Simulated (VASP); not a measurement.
# K2BrCl (R-3m) in VASP: further runs

The runs below take K2BrCl through single point, with PBEsol.

All numbers are computed with VASP 6.6.1; they aren't measurements. Logs are shortened: lines on timing, memory, paths and dates and some standing lists are left out, and cuts for length are marked.

### Step 1. The cell of the first run

The structure is trigonal, space group R-3m (No. 166). The conventional cell has a = 4.815 Å, b = 4.815 Å, c = 20.099 Å, α = 90.00°, β = 90.00°, γ = 120.00°. K (site symmetry 3m) has 3 Cl at 3.21 Å and 3 Br at 3.29 Å and 3 K at 4.24 Å within 4.3 Å. Br (site symmetry -3m) has 6 K at 3.29 Å and 6 Cl at 4.35 Å within 4.4 Å. Cl (site symmetry -3m) has 6 K at 3.21 Å and 6 Br at 4.35 Å within 4.4 Å.

### Step 2. Single point, PBEsol

INCAR reads:

```
  PREC = Accurate
  ENCUT = 520
  EDIFF = 1E-6
  ISMEAR = 0
  SIGMA = 0.05
  LREAL = False
  LASPH = True
  NELM = 60
  ALGO = Normal
  ISIF = 2
  LWAVE = False
  LCHARG = False
  GGA = PS
  NBANDS = 24
```

KPOINTS reads:

```
Automatic mesh
0
Gamma
  6 6 6
```

POSCAR reads:

```
K2BrCl
1.0
    2.4075898489      1.3900226473      6.6997595863
   -2.4075898489      1.3900226473      6.6997595863
    0.0000000000     -2.7800452947      6.6997595863
K Br Cl
2 1 1
Direct
    0.7461906900      0.7461906900      0.7461906900
    0.2538093100      0.2538093100      0.2538093100
    0.5000000000      0.5000000000      0.5000000000
    0.0000000000      0.0000000000      0.0000000000
```

Potentials or basis: VASP PAW PBE potentials, release 64 (K_sv, Br, Cl).

Command:

```console
> cat potpaw_PBE.64/K_sv/POTCAR potpaw_PBE.64/Br/POTCAR potpaw_PBE.64/Cl/POTCAR > POTCAR
> mpirun -np 1 vasp_std > vasp.out
```

OUTCAR:

```text
PREC = Accurate
   ENCUT = 520
   EDIFF = 1E-6
   ISMEAR = 0
   LREAL = False
   LASPH = True
   NELM = 60
   ISIF = 2
   GGA = PS

 ion  position               nearest neighbor table
   1  0.746  0.746  0.746-   4 3.21   4 3.21   4 3.21   3 3.29   3 3.29   3 3.29
   2  0.254  0.254  0.254-   4 3.21   4 3.21   4 3.21   3 3.29   3 3.29   3 3.29
   3  0.500  0.500  0.500-   2 3.29   1 3.29   2 3.29   2 3.29   1 3.29   1 3.29
   4  0.000  0.000  0.000-   1 3.21   2 3.21   1 3.21   1 3.21   2 3.21   2 3.21

  LATTYP: Found a trigonal (rhomboedric) cell.
 ALAT       =     7.2536494508
 COS(alpha) =     0.7796658189

  Lattice vectors:

 A1 = (   2.4075898489,   1.3900226473,   6.6997595863)
 A2 = (  -2.4075898489,   1.3900226473,   6.6997595863)
 A3 = (   0.0000000000,  -2.7800452947,   6.6997595863)

Analysis of symmetry for initial positions (statically):
=====================================================================
 Subroutine PRICEL returns:
 Original cell was already a primitive cell.

 Routine SETGRP: Setting up the symmetry group for a
 trigonal (rhombohedral) supercell.

 Subroutine GETGRP returns: Found 12 space group operations
 (whereof 12 operations were pure point group operations)
 out of a pool of 12 trial point group operations.

The static configuration has the point symmetry D_3d.

Analysis of symmetry for dynamics (positions and initial velocities):
=====================================================================
 Subroutine PRICEL returns:
 Original cell was already a primitive cell.

 Routine SETGRP: Setting up the symmetry group for a
 trigonal (rhombohedral) supercell.

 Subroutine GETGRP returns: Found 12 space group operations
 (whereof 12 operations were pure point group operations)
 out of a pool of 12 trial point group operations.

The dynamic configuration has the point symmetry D_3d.

 Subroutine INISYM returns: Found 12 space group operations
 (whereof 12 operations are pure point group operations),
 and found     1 'primitive' translations

----------------------------------------------------------------------------------------

                                     Primitive cell

  volume of cell :     134.5287

  direct lattice vectors                    reciprocal lattice vectors
     2.407589849  1.390022647  6.699759586     0.207676569  0.119902123  0.049753029
    -2.407589849  1.390022647  6.699759586    -0.207676569  0.119902123  0.049753029
     0.000000000 -2.780045295  6.699759586     0.000000000 -0.239804246  0.049753029

  length of vectors
     7.253649451  7.253649451  7.253649451     0.244911087  0.244911087  0.244911087

  position of ions in fractional coordinates (direct lattice)
     0.746190690  0.746190690  0.746190690
     0.253809310  0.253809310  0.253809310
     0.500000000  0.500000000  0.500000000
     0.000000000  0.000000000  0.000000000

  ion indices of the primitive-cell ions
   primitive index   ion index
                 1           1
                 2           2
                 3           3
                 4           4

----------------------------------------------------------------------------------------

 KPOINTS: Automatic mesh

Automatic generation of k-mesh.
 Grid dimensions read from file:
 generate k-points for:    6    6    6

 Generating k-lattice:

  Cartesian coordinates                     Fractional coordinates (reciprocal lattice)
     0.034612762  0.019983687  0.008292172     0.166666667  0.000000000  0.000000000
    -0.034612762  0.019983687  0.008292172     0.000000000  0.166666667  0.000000000
     0.000000000 -0.039967374  0.008292172     0.000000000  0.000000000  0.166666667

  Length of vectors
     0.040818514  0.040818514  0.040818514

  Shift w.r.t. Gamma in fractional coordinates (k-lattice)
     0.000000000  0.000000000  0.000000000

 Subroutine IBZKPT returns following result:
 ===========================================

 Found     32 irreducible k-points:

 Following reciprocal coordinates:
            Coordinates               Weight
  0.000000  0.000000  0.000000      1.000000
  0.166667 -0.000000  0.000000      6.000000
  0.333333  0.000000  0.000000      6.000000
  0.500000  0.000000  0.000000      3.000000
  0.166667  0.166667  0.000000      6.000000
  0.333333  0.166667  0.000000     12.000000
[... 16 lines left out ...]
  0.500000  0.500000  0.166667      6.000000
 -0.333333  0.500000  0.166667     12.000000
 [... further k-points ...]
   k-points           NKPTS =     32   k-points in BZ     NKDIM =     32   number of bands    NBANDS=     24
   number of dos      NEDOS =    301   number of ions     NIONS =      4
   total plane-waves  NPLWV = 157464
   dimension x,y,z NGX =    54 NGY =   54 NGZ =   54
   dimension x,y,z NGXF=   108 NGYF=  108 NGZF=  108
   ions per type =               2   1   1
   NGX,Y,Z   is equivalent  to a cutoff of  12.38, 12.38, 12.38 a.u.
   NGXF,Y,Z  is equivalent  to a cutoff of  24.75, 24.75, 24.75 a.u.
 SYSTEM =  unknown system
   PREC   = accura    normal or accurate (medium, high low for compatibility)
   ISTART =      0    job   : 0-new  1-cont  2-samecut
   ICHARG =      2    charge: 1-file 2-atom 10-const
   ISPIN  =      1    spin polarized calculation?
   LNONCOLLINEAR =      F non collinear calculations
   LSORBIT =      F    spin-orbit coupling
   LASPH  =      T    aspherical Exc in radial PAW
   ENCUT  =  520.0 eV  38.22 Ry    6.18 a.u.  13.49 13.49 13.49*2*pi/ulx,y,z
   NELM   =     60;   NELMIN=  2; NELMDL= -5     # of ELM steps
   EDIFF  = 0.1E-05   stopping-criterion for ELM
   LREAL  =      F    real-space projection
   EDIFFG = 0.1E-04   stopping-criterion for IOM
   NSW    =      0    number of steps for IOM
   IBRION =     -1    ionic relax: 0-MD 1-quasi-New 2-CG
   NFREE  =      0    steps in history (QN), initial steepest desc. (CG)
   ISIF   =      2    stress and relaxation
   ISYM   =      2    0-nonsym 1-usesym 2-fastsym
   POTIM  = 0.5000    time-step for ionic-motion
   TEBEG  =    0.0;   TEEND  =   0.0 temperature during run
   PSTRESS=    0.0 pullay stress
   NELECT =      32.0000    total number of electrons
   NUPDOWN=      -1.0000    fix difference up-down
   EMIN   =  10.00;   EMAX   =-10.00  energy-range for DOS
   EFERMI =   0.00;   METHOD = LEGACY
   ISMEAR =     0;   SIGMA  =   0.05  broadening in eV -4-tet -1-fermi 0-gaus
   EFERMI_NEDOS =   21; number of points for ismear=-14 and -15
   IALGO  =     38    algorithm
   IMIX   =      4    mixing-type and parameters
     AMIX     =   0.40;   BMIX     =  1.00
     AMIX_MAG =   1.60;   BMIX_MAG =  1.00
  volume/ion in A,a.u.               =      33.63       226.96
  Fermi-wavevector in a.u.,A,eV,Ry     =   1.014347  1.916838 13.999032  1.028900
  Thomas-Fermi vector in A             =   2.147569
   LORBIT       =      0    0 simple, 1 ext, 2 COOP (PROOUT), +10 PAW based schemes
   GGA     = PS    functional components
   LHFCALC =     F    Hartree Fock is set to
   AEXX    =    0.0000 exact exchange contribution
   IVDW    =     0    specifies the selected vdW correction
   LEPSILON=     F    determine dielectric tensor
   LRPA    =     F    only Hartree local field effects (RPA)
 non-spin polarized calculation
 Gauss-broadening in eV      SIGMA  =   0.05
  energy-cutoff  :      520.00
  volume of cell :      134.53
 maximum number of plane-waves:      3640
 NGX is ok and might be reduce to    54
   NGX = 27   NGY = 27   NGZ = 27

 number of electron      31.9999998 magnetization

 Free energy of the ion-electron system (eV)
  ---------------------------------------------------
  ext. energy  EPLUGINS =         0.00000000
  ---------------------------------------------------
  free energy    TOTEN  =       -13.39786767 eV

  energy without entropy =      -13.39786767  energy(sigma->0) =      -13.39786767

 E-fermi :  -1.3718     XC(G=0):  -7.6263

 val. band max:       -1.6446598815   @ k =   0.0000   0.0000   0.0000
 cond. band min:       2.7058666781   @ k =   0.0000   0.0000   0.0000
 fundamental gap:      4.3505265596
 Fermi energy:        -1.3718305511

 k-point     1 :       0.0000    0.0000    0.0000
  band No.  band energies     occupation
      1     -29.2933      2.00000
      2     -29.2794      2.00000
      3     -14.1410      2.00000
      4     -14.0116      2.00000
      5     -12.8400      2.00000
      6     -12.8400      2.00000
[... 16 lines left out ...]
     23       6.9994      0.00000
     24       7.1441      0.00000

 k-point     2 :       0.1667   -0.0000    0.0000
  band No.  band energies     occupation
      1     -29.2916      2.00000
      2     -29.2797      2.00000
      3     -14.1330      2.00000
      4     -14.0269      2.00000
      5     -12.8631      2.00000
      6     -12.8432      2.00000
[... 16 lines left out ...]
     23       7.3020      0.00000
     24       7.3494      0.00000

 k-point     3 :       0.3333    0.0000    0.0000
  band No.  band energies     occupation
      1     -29.2878      2.00000
      2     -29.2809      2.00000
      3     -14.1538      2.00000
      4     -14.0087      2.00000
      5     -12.9140      2.00000
      6     -12.8582      2.00000
[... 16 lines left out ...]
     23       7.6361      0.00000
     24       7.6485      0.00000

 k-point     4 :       0.5000    0.0000    0.0000
  band No.  band energies     occupation
      1     -29.2843      2.00000
      2     -29.2830      2.00000
      3     -14.1477      2.00000
      4     -14.0206      2.00000
      5     -12.9065      2.00000
      6     -12.8880      2.00000
[... 16 lines left out ...]
     23       8.0346      0.00000
     24       8.1402      0.00000

 k-point     5 :       0.1667    0.1667    0.0000
  band No.  band energies     occupation
      1     -29.2914      2.00000
      2     -29.2799      2.00000
      3     -14.1339      2.00000
      4     -14.0274      2.00000
      5     -12.8508      2.00000
      6     -12.8494      2.00000
[... 16 lines left out ...]
     23       7.2837      0.00000
     24       7.3173      0.00000

 k-point     6 :       0.3333    0.1667    0.0000
  band No.  band energies     occupation
      1     -29.2886      2.00000
      2     -29.2807      2.00000
      3     -14.1556      2.00000
      4     -14.0069      2.00000
      5     -12.8944      2.00000
      6     -12.8616      2.00000
[... 16 lines left out ...]
     23       7.4940      0.00000
     24       7.7288      0.00000
[... 379 lines left out ...]
 k-point    21 :      -0.3333    0.3333    0.1667
  band No.  band energies     occupation
      1     -29.2843      2.00000
      2     -29.2829      2.00000
      3     -14.1569      2.00000
      4     -14.0143      2.00000
      5     -12.9022      2.00000
      6     -12.8848      2.00000
[... 16 lines left out ...]
     23       7.6270      0.00000
     24       7.9061      0.00000

 k-point    22 :      -0.1667    0.3333    0.1667
  band No.  band energies     occupation
      1     -29.2859      2.00000
      2     -29.2814      2.00000
      3     -14.1865      2.00000
      4     -13.9697      2.00000
      5     -12.9425      2.00000
      6     -12.8803      2.00000
[... 16 lines left out ...]
     23       7.4535      0.00000
     24       7.6118      0.00000

 k-point    23 :       0.5000    0.5000    0.1667
  band No.  band energies     occupation
      1     -29.2865      2.00000
      2     -29.2821      2.00000
      3     -14.1902      2.00000
      4     -13.9709      2.00000
      5     -12.8725      2.00000
      6     -12.8690      2.00000
[... 16 lines left out ...]
     23       7.6382      0.00000
     24       8.0175      0.00000

 k-point    24 :      -0.3333    0.5000    0.1667
  band No.  band energies     occupation
      1     -29.2849      2.00000
      2     -29.2824      2.00000
      3     -14.1796      2.00000
      4     -13.9872      2.00000
      5     -12.9212      2.00000
      6     -12.8642      2.00000
[... 16 lines left out ...]
     23       7.6459      0.00000
     24       7.9490      0.00000

 [... further k-points ...]
[... 5 lines left out ...]
  --------------------------------------------------------------------------------------
  -------------------------------------------------------------------------------------
  Total       -0.8651946     -0.8651946      0.2529497      0.0000000     -0.0000000      0.0000000
  in kB      -10.3040873    -10.3040873      3.0125201      0.0000000     -0.0000000      0.0000000
  external PRESSURE =      -5.8652182 kB  Pullay stress =       0.0000000 kB

 VOLUME and BASIS-vectors are now :
 -----------------------------------------------------------------------------
  energy-cutoff  :      520.00
  volume of cell :      134.53
      direct lattice vectors                 reciprocal lattice vectors
     2.407589849  1.390022647  6.699759586     0.207676569  0.119902123  0.049753029
    -2.407589849  1.390022647  6.699759586    -0.207676569  0.119902123  0.049753029
     0.000000000 -2.780045295  6.699759586     0.000000000 -0.239804246  0.049753029

 POSITION                                       TOTAL-FORCE (eV/Angst)
 -----------------------------------------------------------------------------------
      0.00000     -0.00000     14.99789         0.000000      0.000000     -0.028841
      0.00000     -0.00000      5.10138         0.000000     -0.000000      0.028841
      0.00000     -0.00000     10.04964         0.000000     -0.000000     -0.000000
      0.00000      0.00000      0.00000         0.000000      0.000000     -0.000000
 -----------------------------------------------------------------------------------
    total drift:                               -0.000000     -0.000000      0.000000

  FREE ENERGIE OF THE ION-ELECTRON SYSTEM (eV)
  ---------------------------------------------------
  free  energy   TOTEN  =       -13.3978676715 eV

  energy  without entropy=      -13.3978676715  energy(sigma->0) =      -13.39786767
```

It took 2.1 min on 1 thread of Intel Xeon 6975P-C (Granite Rapids), shared host; peak memory 0.43 GiB.

Results:

* Free energy: -13.3979 eV
* Pressure: -0.6 GPa
* Largest force: 0.029 eV/Å
* Band gap on the k mesh: 4.35 eV

Forces on the atoms (eV/Å):
```
K    0.000  0.000 -0.029
K    0.000  0.000  0.029
Br   0.000  0.000  0.000
Cl   0.000  0.000  0.000
```

Stress tensor (GPa, compression positive):
```
-1.03  0.00  0.00
 0.00 -1.03  0.00
 0.00  0.00  0.30
```

Caveat: the PAW data sets were made with another functional, which shifts forces and pressure a little.

### Step 3. Single point, PBEsol

INCAR reads:

```
ALGO     = Normal         # electronic algorithm
EDIFF    = 1E-6           # SCF threshold, eV
ENCUT    = 520            # plane-wave cutoff, eV
GGA      = PS             # functional
ISIF     = 2              # what is computed and relaxed
ISMEAR   = 0              # smearing method
LASPH    = True           # aspherical terms in the spheres
LCHARG   = False          # write CHGCAR
LREAL    = False          # projectors in reciprocal space
LWAVE    = False          # write WAVECAR
NBANDS   = 24             # bands
NELM     = 80             # most SCF steps
PREC     = Accurate       # precision mode
SIGMA    = 0.05           # smearing width, eV
```

KPOINTS reads:

```
k-points
0
Gamma
  6 6 6
```

POSCAR reads:

```
K2BrCl
1.0
    2.1461581905      1.2390850090      8.4314208161
   -2.1461581905      1.2390850090      8.4314208161
    0.0000000000     -2.4781700181      8.4314208161
K Br Cl
2 1 1
Direct
    0.7461906900      0.7461906900      0.7461906900
    0.2538093100      0.2538093100      0.2538093100
    0.5000000000      0.5000000000      0.5000000000
    0.0000000000      0.0000000000      0.0000000000
```

Potentials or basis: VASP PAW PBE potentials, release 64 (K_sv, Br, Cl).

Command:

```console
> cat potpaw_PBE.64/K_sv/POTCAR potpaw_PBE.64/Br/POTCAR potpaw_PBE.64/Cl/POTCAR > POTCAR
> mpirun -np 1 vasp_std > vasp.out
```

Wall time 5.1 min (1 thread of Intel Xeon 6975P-C (Granite Rapids), shared host); peak memory 0.69 GiB.

Results (log left out):

| Quantity | Value |
| --- | --- |
| Free energy | -13.3281 eV |
| Pressure | -0.6 GPa |
| Largest force | 0.024 eV/Å |
| Band gap on the k mesh | 3.90 eV |

Forces in eV/Å, atoms in the order of the input:
```
K    0.000  0.000  0.024
K    0.000  0.000 -0.024
Br   0.000  0.000  0.000
Cl   0.000  0.000  0.000
```

Stress tensor (GPa, compression positive):
```
 0.37  0.00  0.00
 0.00  0.37  0.00
 0.00  0.00 -2.68
```

Levels at points of the mesh, in eV from the valence-band top:
| k point | band 12 | band 13 | band 14 | band 15 | band 16 | band 17 | band 18 | band 19 | band 20 | band 21 |
| --- | --- | --- | --- | --- | --- | --- | --- | --- | --- | --- |
| (0.00, 0.00, 0.00) | -0.86 | -0.86 | -0.77 | 0.00 | 0.00 | 3.90 | 6.42 | 6.65 | 6.87 | 7.75 |
| (0.50, 0.00, 0.00) | -1.33 | -1.28 | -1.02 | -0.82 | -0.29 | 6.13 | 6.15 | 6.82 | 7.14 | 8.11 |
| (0.50, 0.50, 0.00) | -1.39 | -1.14 | -1.03 | -0.78 | -0.28 | 5.45 | 6.29 | 6.97 | 7.42 | 8.78 |
| (0.50, 0.50, 0.50) | -1.13 | -0.85 | -0.85 | -0.01 | -0.01 | 5.03 | 5.09 | 6.60 | 6.84 | 8.24 |

Caveat: the PAW data sets were made with another functional, which shifts forces and pressure a little. A k mesh can miss the band edges.

### Step 4. Single point, PBEsol

INCAR reads:

```
SYSTEM = K2BrCl
  PREC = Accurate
  ENCUT = 520
  EDIFF = 1E-6
  ISMEAR = 0
  SIGMA = 0.05
  LREAL = .FALSE.
  LASPH = .TRUE.
  NELM = 80
  ALGO = Normal
  ISIF = 2
  LWAVE = .FALSE.
  LCHARG = .FALSE.
  GGA = PS
  NBANDS = 24
```

KPOINTS reads:

```
Automatic mesh
0
G
  6 6 6
  0 0 0
```

POSCAR reads:

```
K2BrCl
1.0
    2.3449101311      1.3538344954      7.0627172483
   -2.3449101311      1.3538344954      7.0627172483
    0.0000000000     -2.7076689908      7.0627172483
K Br Cl
2 1 1
Direct
    0.7461906900      0.7461906900      0.7461906900
    0.2538093100      0.2538093100      0.2538093100
    0.5000000000      0.5000000000      0.5000000000
    0.0000000000      0.0000000000      0.0000000000
```

Command:

```console
> cat potpaw_PBE.64/K_sv/POTCAR potpaw_PBE.64/Br/POTCAR potpaw_PBE.64/Cl/POTCAR > POTCAR
> mpirun -np 1 vasp_std > vasp.out
```

Run time: 2.3 min. Hardware: 1 thread of Intel Xeon 6975P-C (Granite Rapids), shared host; peak memory 0.47 GiB.

The run converged. Its results:

```
Free energy            : -13.4466 eV
Pressure               : -0.4 GPa
Largest force          : 0.019 eV/Å
Band gap on the k mesh : 4.49 eV
```

Forces in eV/Å, atoms in the order of the input:
```
K    0.000  0.000 -0.019
K    0.000  0.000  0.019
Br   0.000  0.000  0.000
Cl   0.000  0.000  0.000
```

Stress tensor (GPa, compression positive):
```
-0.72  0.00  0.00
 0.00 -0.72  0.00
 0.00  0.00  0.10
```

Levels at points of the mesh, in eV from the valence-band top:
| k point | band 13 | band 14 | band 15 | band 16 | band 17 | band 18 | band 19 | band 20 |
| --- | --- | --- | --- | --- | --- | --- | --- | --- |
| (0.00, 0.00, 0.00) | -0.68 | -0.03 | -0.03 | 0.00 | 4.49 | 6.76 | 7.55 | 7.55 |
| (0.50, 0.00, 0.00) | -0.68 | -0.67 | -0.36 | -0.24 | 6.75 | 6.90 | 7.38 | 7.92 |
| (0.50, 0.50, 0.00) | -0.68 | -0.37 | -0.23 | -0.21 | 5.95 | 6.78 | 7.47 | 8.01 |
| (0.50, 0.50, 0.50) | -0.62 | -0.58 | -0.11 | -0.11 | 5.77 | 5.91 | 7.50 | 8.02 |

Caveat: the PAW data sets were made with another functional, which shifts forces and pressure a little. A k mesh can miss the band edges.

(Continued in part 2 of 2.)
